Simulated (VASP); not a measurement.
# SnS2: what moves the LDA gap besides the functional

Aim: test what besides the functional moves the gap of SnS2. The starting structure is a computed structure from the Materials Project. The atoms were first relaxed with LDA in that cell, in a run that isn't shown, and the relaxed structure is the one below.

Method: Kohn-Sham DFT with plane waves and PAW; LDA, in VASP 6.6.1.

### 1. Starting point

The structure is trigonal, space group P-3m1 (No. 164). The conventional cell has a = 3.674 Å, b = 3.674 Å, c = 6.229 Å, α = 90.00°, β = 90.00°, γ = 120.00°. Nearest to Sn lie 6 S at 2.57 Å. Nearest to S lie 3 Sn at 2.57 Å. Farther neighbours and most contacts between anions are not listed.

Coordinates:

```
Sn S
1.0
     3.67431    0.00000    0.00000
    -1.83715    3.18204    0.00000
     0.00000    0.00000    6.22883
Sn S
1 2
Direct
  0.00000 0.00000 0.00000
  0.66667 0.33333 0.76633
  0.33333 0.66667 0.23367
```

### 2. Reference bands

File INCAR:

```
SYSTEM = SnS2
PREC = Accurate
ENCUT = 350
EDIFF = 1E-06
NELM = 100
ISMEAR = 0
SIGMA = 0.03
LREAL = .FALSE.
ALGO = Normal
GGA = CA
NBANDS = 26
LORBIT = 11
LWAVE = .FALSE.
LCHARG = .FALSE.
KPAR = 4
LASPH = .TRUE.
```

File POSCAR:

```
SnS2
1.0
    3.6743056006      0.0000000000      0.0000000000
   -1.8371528003      3.1820419914      0.0000000000
    0.0000000000      0.0000000000      6.2288318400
Sn S
1 2
Direct
    0.0000000000      0.0000000000      0.0000000000
    0.6666666667      0.3333333333      0.7663313159
    0.3333333333      0.6666666667      0.2336686841
```

File KPOINTS:

```
Automatic mesh
0
Gamma
6 6 4
0 0 0
```

File KPOINTS_OPT:

```
Line mode
10
Line-mode
Reciprocal
  0.00000000   0.00000000   0.00000000 GAMMA
  0.50000000   0.00000000   0.00000000 M

  0.50000000   0.00000000   0.00000000 M
  0.33333333   0.33333333   0.00000000 K

  0.33333333   0.33333333   0.00000000 K
  0.00000000   0.00000000   0.00000000 GAMMA

  0.00000000   0.00000000   0.00000000 GAMMA
  0.00000000   0.00000000   0.50000000 A

  0.00000000   0.00000000   0.50000000 A
  0.50000000   0.00000000   0.50000000 L

  0.50000000   0.00000000   0.50000000 L
  0.33333333   0.33333333   0.50000000 H

  0.33333333   0.33333333   0.50000000 H
  0.00000000   0.00000000   0.50000000 A

  0.50000000   0.00000000   0.50000000 L
  0.50000000   0.00000000   0.00000000 M

  0.33333333   0.33333333   0.00000000 K
  0.33333333   0.33333333   0.50000000 H
```

Potentials, in the order of the species: Sn_d and S (LDA family, release 64).

Run with:

```bash
mpirun -np 4 vasp_std
```

Output:

```text
[banner, memory and clock lines left out]
running    4 mpi-ranks, on    1 nodes
 distrk:  each k-point on    1 cores,    4 groups
 distr:  one band on    1 cores,    1 groups

 POSCAR found type information on POSCAR SnS
 POSCAR found :  2 types and       3 ions
 LDA part: xc-table for (Slater(with rela. corr.)+CA(PZ))
 , standard interpolation
 POSCAR, INCAR and KPOINTS ok, starting setup
 FFT: planning ... GRIDC
 FFT: planning ... GRID_SOFT
 FFT: planning ... GRID
 WAVECAR not read
 entering main loop
       N       E                     dE             d eps       ncg     rms          rms(c)
DAV:   1     0.180931330484E+03    0.18093E+03   -0.93469E+03  1364   0.901E+02
DAV:   2     0.732631415826E+01   -0.17361E+03   -0.16266E+03  1374   0.297E+02
DAV:   3    -0.147954573205E+02   -0.22122E+02   -0.21872E+02  1564   0.892E+01
DAV:   4    -0.155324456857E+02   -0.73699E+00   -0.73611E+00  1536   0.178E+01
DAV:   5    -0.155530526947E+02   -0.20607E-01   -0.20604E-01  1750   0.294E+00    0.836E+00
DAV:   6    -0.150674452465E+02    0.48561E+00   -0.74590E-01  1872   0.783E+00    0.584E+00
DAV:   7    -0.150224861521E+02    0.44959E-01   -0.21163E-01  1590   0.237E+00    0.180E+00
DAV:   8    -0.150173680533E+02    0.51181E-02   -0.22818E-02  1762   0.118E+00    0.523E-01
DAV:   9    -0.150170226602E+02    0.34539E-03   -0.19062E-03  1586   0.272E-01    0.167E-01
DAV:  10    -0.150170196923E+02    0.29679E-05   -0.23906E-04  1540   0.809E-02    0.650E-02
DAV:  11    -0.150170218438E+02   -0.21515E-05   -0.21174E-05  1392   0.244E-02    0.154E-02
DAV:  12    -0.150170213540E+02    0.48981E-06   -0.14195E-06  1064   0.679E-03
   1 F= -.15017021E+02 E0= -.15017021E+02  d E =-.790972E-23
 Start KPOINTS_OPT (optional k-point list driver)
k-point batch [1-24\90]
       N       E                     dE             ncg
DAV:   1    -0.394080440697E+01   -0.13398E+05     1354
DAV:   2    -0.404455487301E+04   -0.40406E+04     1340
DAV:   3    -0.455349545065E+04   -0.50894E+03     1518
DAV:   4    -0.457040748105E+04   -0.16912E+02     1534
DAV:   5    -0.457085191799E+04   -0.44444E+00     1726
DAV:   6    -0.457086401605E+04   -0.12098E-01     1578
DAV:   7    -0.457086476145E+04   -0.74539E-03     1892
DAV:   8    -0.457086477094E+04   -0.94933E-05     1306
DAV:   9    -0.457086477161E+04   -0.66675E-06     1212
[...]
k-point batch [73-90\90]
       N       E                     dE             ncg
DAV:   1     0.237319708472E+04   -0.13740E+05      990
DAV:   2    -0.696911074929E+03   -0.30701E+04     1060
DAV:   3    -0.108375462566E+04   -0.38684E+03     1128
DAV:   4    -0.109654515805E+04   -0.12791E+02     1158
DAV:   5    -0.109689854318E+04   -0.35339E+00     1286
DAV:   6    -0.109690539011E+04   -0.68469E-02     1164
DAV:   7    -0.109690580520E+04   -0.41509E-03     1380
DAV:   8    -0.109690581575E+04   -0.10542E-04      970
DAV:   9    -0.109690581666E+04   -0.91813E-06      836
```

Run time: 19 s. Hardware: 4 MPI ranks of AMD EPYC 7R43, shared host; peak memory 0.55 GiB.

Lines that name or quote the potential files are left out of all logs, and their timing lines are given in words.

From OUTCAR (step 2):

```text
ion  position               nearest neighbor table
   1  0.000  0.000  0.000-   2 2.57   3 2.57   2 2.57   3 2.57   2 2.57   3 2.57
   2  0.667  0.333  0.766-   1 2.57   1 2.57   1 2.57
   3  0.333  0.667  0.234-   1 2.57   1 2.57   1 2.57

  LATTYP: Found a hexagonal cell.
 ALAT       =     3.6743056006
 C/A-ratio  =     1.6952405480

 Subroutine GETGRP returns: Found 12 space group operations
 (whereof 12 operations were pure point group operations)

The static configuration has the point symmetry D_3d.

 Found     24 irreducible k-points:

   k-points           NKPTS =     24   k-points in BZ     NKDIM =     24   number of bands    NBANDS=     26

   dimension x,y,z NGX =    24 NGY =   24 NGZ =   40
   dimension x,y,z NGXF=    48 NGYF=   48 NGZF=   80

   ENCUT  =  350.0 eV  25.72 Ry    5.07 a.u.   5.60  5.60  9.50*2*pi/ulx,y,z

   NELECT =      26.0000    total number of electrons

 k-points in reciprocal lattice and weights: Automatic mesh
   0.00000000  0.00000000  0.00000000       0.007
   0.16666667  0.00000000  0.00000000       0.042
   0.33333333 -0.00000000  0.00000000       0.042
   0.50000000 -0.00000000  0.00000000       0.021
   0.16666667  0.16666667  0.00000000       0.042
   0.33333333  0.16666667  0.00000000       0.083
   0.33333333  0.33333333  0.00000000       0.014
   0.00000000  0.00000000  0.25000000       0.014
   0.16666667  0.00000000  0.25000000       0.042
[...]
0.33333333  0.16666667  0.50000000       0.083
   0.33333333  0.33333333  0.50000000       0.014

 average (electrostatic) potential at core
       1-102.4051       2 -87.1342       3 -87.1342

 E-fermi :   3.7939

 k-point     1 :       0.0000    0.0000    0.0000
  band No.  band energies     occupation
    ...
      9       3.0488      2.00000
     10       3.0488      2.00000
     11       3.4108      2.00000
     12       3.4108      2.00000
     13       3.5259      2.00000
     14       5.4564      0.00000
     15       7.1577      0.00000
     16       8.9213      0.00000
     17       8.9213      0.00000
     18      12.0355      0.00000
    ...

 k-point     2 :       0.1667    0.0000    0.0000
  band No.  band energies     occupation
    ...
      9       1.2597      2.00000
     10       2.3294      2.00000
     11       2.3734      2.00000
     12       3.5199      2.00000
     13       3.5899      2.00000
     14       6.4107      0.00000
     15       7.9501      0.00000
     16       9.0361      0.00000
     17       9.4742      0.00000
     18      11.5289      0.00000
    ...

 k-point     3 :       0.3333   -0.0000    0.0000
  band No.  band energies     occupation
    ...
      9      -0.1733      2.00000
     10       1.2338      2.00000
     11       1.5143      2.00000
     12       3.3046      2.00000
     13       3.4866      2.00000
     14       5.6428      0.00000
     15       8.2530      0.00000
     16       9.9578      0.00000
     17      10.0431      0.00000
     18      10.8107      0.00000
    ...

  Total       -1.1076313     -1.1076313     -0.6609353      0.0000000      0.0000000     -0.0000000
  in kB      -24.3678951    -24.3678951    -14.5405808      0.0000000      0.0000000     -0.0000000
  external PRESSURE =     -21.0921236 kB  Pullay stress =       0.0000000 kB

  energy-cutoff  :      350.00
  volume of cell :       72.83
      direct lattice vectors                 reciprocal lattice vectors
     3.674305601  0.000000000  0.000000000     0.272160269  0.157131804  0.000000000
    -1.837152800  3.182041991  0.000000000     0.000000000  0.314263609  0.000000000
     0.000000000  0.000000000  6.228831840     0.000000000  0.000000000  0.160543747

 POSITION                                       TOTAL-FORCE (eV/Angst)
 -----------------------------------------------------------------------------------
      0.00000      0.00000      0.00000        -0.000000     -0.000000     -0.000000
      1.83715      1.06068      4.77335         0.000000     -0.000000      0.001927
     -0.00000      2.12136      1.45548        -0.000000      0.000000     -0.001927
 -----------------------------------------------------------------------------------
    total drift:                                0.000000     -0.000000      0.000000

  FREE ENERGIE OF THE ION-ELECTRON SYSTEM (eV)
  ---------------------------------------------------
  free  energy   TOTEN  =       -15.0170213540 eV

  energy  without entropy=      -15.0170213540  energy(sigma->0) =      -15.01702135

 total charge
# of ion       s       p       d       tot
------------------------------------------
    1        1.038   1.067  10.141  12.246
    2        1.364   2.318   0.000   3.682
    3        1.364   2.318   0.000   3.682
--------------------------------------------------
tot          3.765   5.703  10.141  19.609

[... 3 further parts left out ...]
```

Spin-orbit coupling is off here; with elements this heavy it can split and shift levels by tenths of an eV. At this level the cell is under a tension of 2.1 GPa, so at these settings it is away from equilibrium.

The reference gap is 1.437 eV.

### 3. Bands with cell and atoms relaxed by LDA

Against step 2 the input has another starting structure. The cell comes from a relaxation at this level, not shown (65.04 Å³).

INCAR is that of step 2.

File POSCAR:

```
SnS2
1.0
    3.6339230461      0.0000000000      0.0000000000
   -1.8169615230      3.1470696733      0.0000000000
    0.0000000000      0.0000000000      5.6875028152
Sn S
1 2
Direct
    0.0000000000      0.0000000000      0.0000000000
    0.6666666667      0.3333333333      0.7423141471
    0.3333333333      0.6666666667      0.2576858529
```

KPOINTS is that of step 2.

KPOINTS_OPT is that of step 2.

Run with:

```bash
mpirun -np 4 vasp_std
```

Output:

```text
[... set-up lines as in an earlier step ...]
 entering main loop
       N       E                     dE             d eps       ncg     rms          rms(c)
DAV:   1     0.180474842381E+03    0.18047E+03   -0.93675E+03  1384   0.953E+02
DAV:   2     0.582717955231E+01   -0.17465E+03   -0.16285E+03  1352   0.296E+02
DAV:   3    -0.149173015574E+02   -0.20744E+02   -0.20463E+02  1556   0.872E+01
DAV:   4    -0.155689374995E+02   -0.65164E+00   -0.65073E+00  1478   0.165E+01
[...]
DAV:  10    -0.150633079766E+02    0.42454E-05   -0.25495E-04  1542   0.847E-02    0.635E-02
DAV:  11    -0.150633086643E+02   -0.68767E-06   -0.16877E-05  1500   0.248E-02    0.122E-02
DAV:  12    -0.150633083467E+02    0.31758E-06   -0.12335E-06   994   0.727E-03
   1 F= -.15063308E+02 E0= -.15063308E+02  d E =-.369248E-14
 Start KPOINTS_OPT (optional k-point list driver)
k-point batch [1-24\90]
       N       E                     dE             ncg
DAV:   1     0.805090466174E+03   -0.13149E+05     1346
DAV:   2    -0.330080269967E+04   -0.41059E+04     1346
DAV:   3    -0.379668957243E+04   -0.49589E+03     1524
DAV:   4    -0.381239479646E+04   -0.15705E+02     1544
DAV:   5    -0.381279681261E+04   -0.40202E+00     1742
DAV:   6    -0.381280571238E+04   -0.88998E-02     1588
DAV:   7    -0.381280620695E+04   -0.49457E-03     1920
DAV:   8    -0.381280621168E+04   -0.47290E-05     1336
DAV:   9    -0.381280621180E+04   -0.12140E-06     1194
[...]
k-point batch [73-90\90]
       N       E                     dE             ncg
DAV:   1     0.293649630103E+04   -0.13439E+05     1036
DAV:   2    -0.677509247348E+02   -0.30042E+04     1034
DAV:   3    -0.419694903937E+03   -0.35194E+03     1168
DAV:   4    -0.430349370394E+03   -0.10654E+02     1144
DAV:   5    -0.430628341256E+03   -0.27897E+00     1296
DAV:   6    -0.430635842892E+03   -0.75016E-02     1184
DAV:   7    -0.430636353158E+03   -0.51027E-03     1422
DAV:   8    -0.430636358053E+03   -0.48954E-05     1000
DAV:   9    -0.430636358328E+03   -0.27498E-06      870
```

It took 19 s on 4 MPI ranks; peak memory 0.51 GiB.

Parts of OUTCAR (step 3):

```text
  Total       -0.0539507     -0.0539507     -0.0540526     -0.0000000      0.0000000     -0.0000000
  in kB       -1.3289357     -1.3289357     -1.3314463     -0.0000000      0.0000000     -0.0000000
  external PRESSURE =      -1.3297726 kB  Pullay stress =       0.0000000 kB

 POSITION                                       TOTAL-FORCE (eV/Angst)
 -----------------------------------------------------------------------------------
      0.00000      0.00000      0.00000        -0.000000      0.000000      0.000000
      1.81696      1.04902      4.22191        -0.000000     -0.000000     -0.000783
     -0.00000      2.09805      1.46559         0.000000      0.000000      0.000783
 -----------------------------------------------------------------------------------
    total drift:                                0.000000      0.000000     -0.000000

  FREE ENERGIE OF THE ION-ELECTRON SYSTEM (eV)
  ---------------------------------------------------
  free  energy   TOTEN  =       -15.0633083467 eV

  energy  without entropy=      -15.0633083467  energy(sigma->0) =      -15.06330835

[... 1 part as in an earlier step ...]

[... 2 further parts left out ...]
[key lines of the parts left out:]
E-fermi :   5.3902
```

With cell and atoms relaxed by LDA the gap is 1.105 eV, -0.332 eV from the reference.

### 4. Bands with a 9×9×6 mesh

Against step 2 the input has a 9×9×6 mesh.

INCAR is that of step 3.

File POSCAR:

```
SnS2
1.0
    3.6743056006      0.0000000000      0.0000000000
   -1.8371528003      3.1820419914      0.0000000000
    0.0000000000      0.0000000000      6.2288318400
Sn S
1 2
Direct
    0.0000000000      0.0000000000      0.0000000000
    0.6666666667      0.3333333333      0.7663313159
    0.3333333333      0.6666666667      0.2336686841
```

File KPOINTS:

```
Automatic mesh
0
Gamma
9 9 6
0 0 0
```

KPOINTS_OPT is that of step 3.

Run with:

```bash
mpirun -np 4 vasp_std
```

Output:

```text
[... set-up lines as in an earlier step ...]
 entering main loop
       N       E                     dE             d eps       ncg     rms          rms(c)
DAV:   1     0.180649805813E+03    0.18065E+03   -0.92674E+03  3468   0.898E+02
DAV:   2     0.704197123017E+01   -0.17361E+03   -0.16312E+03  3512   0.292E+02
DAV:   3    -0.148186582239E+02   -0.21861E+02   -0.21603E+02  4028   0.888E+01
DAV:   4    -0.155370655872E+02   -0.71841E+00   -0.71752E+00  3916   0.176E+01
[...]
DAV:  10    -0.150233478682E+02    0.30606E-05   -0.23496E-04  4026   0.806E-02    0.658E-02
DAV:  11    -0.150233499531E+02   -0.20849E-05   -0.21500E-05  3638   0.242E-02    0.153E-02
DAV:  12    -0.150233493959E+02    0.55713E-06   -0.14987E-06  2754   0.686E-03
   1 F= -.15023349E+02 E0= -.15023349E+02  d E =-.127015E-21
 Start KPOINTS_OPT (optional k-point list driver)
k-point batch [1-62\90]
       N       E                     dE             ncg
DAV:   1     0.558125043977E+03   -0.28846E+05     3500
DAV:   2    -0.101848002732E+05   -0.10743E+05     3510
DAV:   3    -0.115759558171E+05   -0.13912E+04     3986
DAV:   4    -0.116230995671E+05   -0.47144E+02     3868
[...]
DAV:   8    -0.116244213605E+05   -0.21142E-04     3360
DAV:   9    -0.116244213615E+05   -0.10464E-05     3102
DAV:  10    -0.116244213617E+05   -0.14233E-06     2484
k-point batch [63-90\90]
       N       E                     dE             ncg
DAV:   1     0.144237204576E+05   -0.18063E+05     1572
DAV:   2     0.961007587678E+04   -0.48136E+04     1604
DAV:   3     0.899685565879E+04   -0.61322E+03     1820
DAV:   4     0.897654471341E+04   -0.20311E+02     1762
DAV:   5     0.897599345589E+04   -0.55126E+00     2022
DAV:   6     0.897597866160E+04   -0.14794E-01     1850
DAV:   7     0.897597784589E+04   -0.81571E-03     2214
DAV:   8     0.897597784054E+04   -0.53514E-05     1538
DAV:   9     0.897597784026E+04   -0.28578E-06     1310
```

It took 30 s on 4 MPI ranks; peak memory 0.69 GiB.

From OUTCAR (step 4):

```text
  Total       -1.1355675     -1.1355675     -0.6400497      0.0000000      0.0000000     -0.0000000
  in kB      -24.9824925    -24.9824925    -14.0810979      0.0000000      0.0000000     -0.0000000
  external PRESSURE =     -21.3486943 kB  Pullay stress =       0.0000000 kB

 POSITION                                       TOTAL-FORCE (eV/Angst)
 -----------------------------------------------------------------------------------
      0.00000      0.00000      0.00000         0.000000     -0.000000      0.000000
      1.83715      1.06068      4.77335        -0.000000     -0.000000     -0.004203
     -0.00000      2.12136      1.45548         0.000000      0.000000      0.004203
 -----------------------------------------------------------------------------------
    total drift:                                0.000000     -0.000000      0.000000

  FREE ENERGIE OF THE ION-ELECTRON SYSTEM (eV)
  ---------------------------------------------------
  free  energy   TOTEN  =       -15.0233493959 eV

  energy  without entropy=      -15.0233493959  energy(sigma->0) =      -15.02334940

[... 1 part as in an earlier step ...]

[... 2 further parts left out ...]
[key lines of the parts left out:]
E-fermi :   3.7772
```

With a 9×9×6 mesh the gap is 1.438 eV, +0.001 eV from the reference.

### 5. All runs side by side

| run | gap (eV) | change (eV) | core minutes |
| --- | --- | --- | --- |
| reference | 1.437 | - | 1.27 |
| cell and atoms relaxed by LDA | 1.105 | -0.332 | 1.24 |
| a 9×9×6 mesh | 1.438 | 0.001 | 2.0 |

Core minutes are wall time times ranks of the run shown, on a shared host.

### 6. Outcome

```json
{
 "reference gap": "1.437 eV",
 "gap with cell and atoms relaxed by LDA": "1.105 eV",
 "gap with a 9×9×6 mesh": "1.438 eV"
}
```

In words: Among the runs that read a gap along the path, the one with cell and atoms relaxed by LDA moves it most, by -0.332 eV. On finer settings it changes by +0.001 eV with a 9×9×6 mesh. The functional's own error isn't tested here. Further runs on this material are not shown.

[Lines on the potential files, build, host, timing and source positions are cut from VASP's logs without a mark.]

[Logs are printed without paths, hosts, clocks, repeated set-up lines and the standing remarks that a program may print on its own settings, such as how far it seeks lower states.]

[Hosts, paths, dates, database ids (printed as entryN), source tags and the programs' standing remarks are cut or masked in the printed files.]
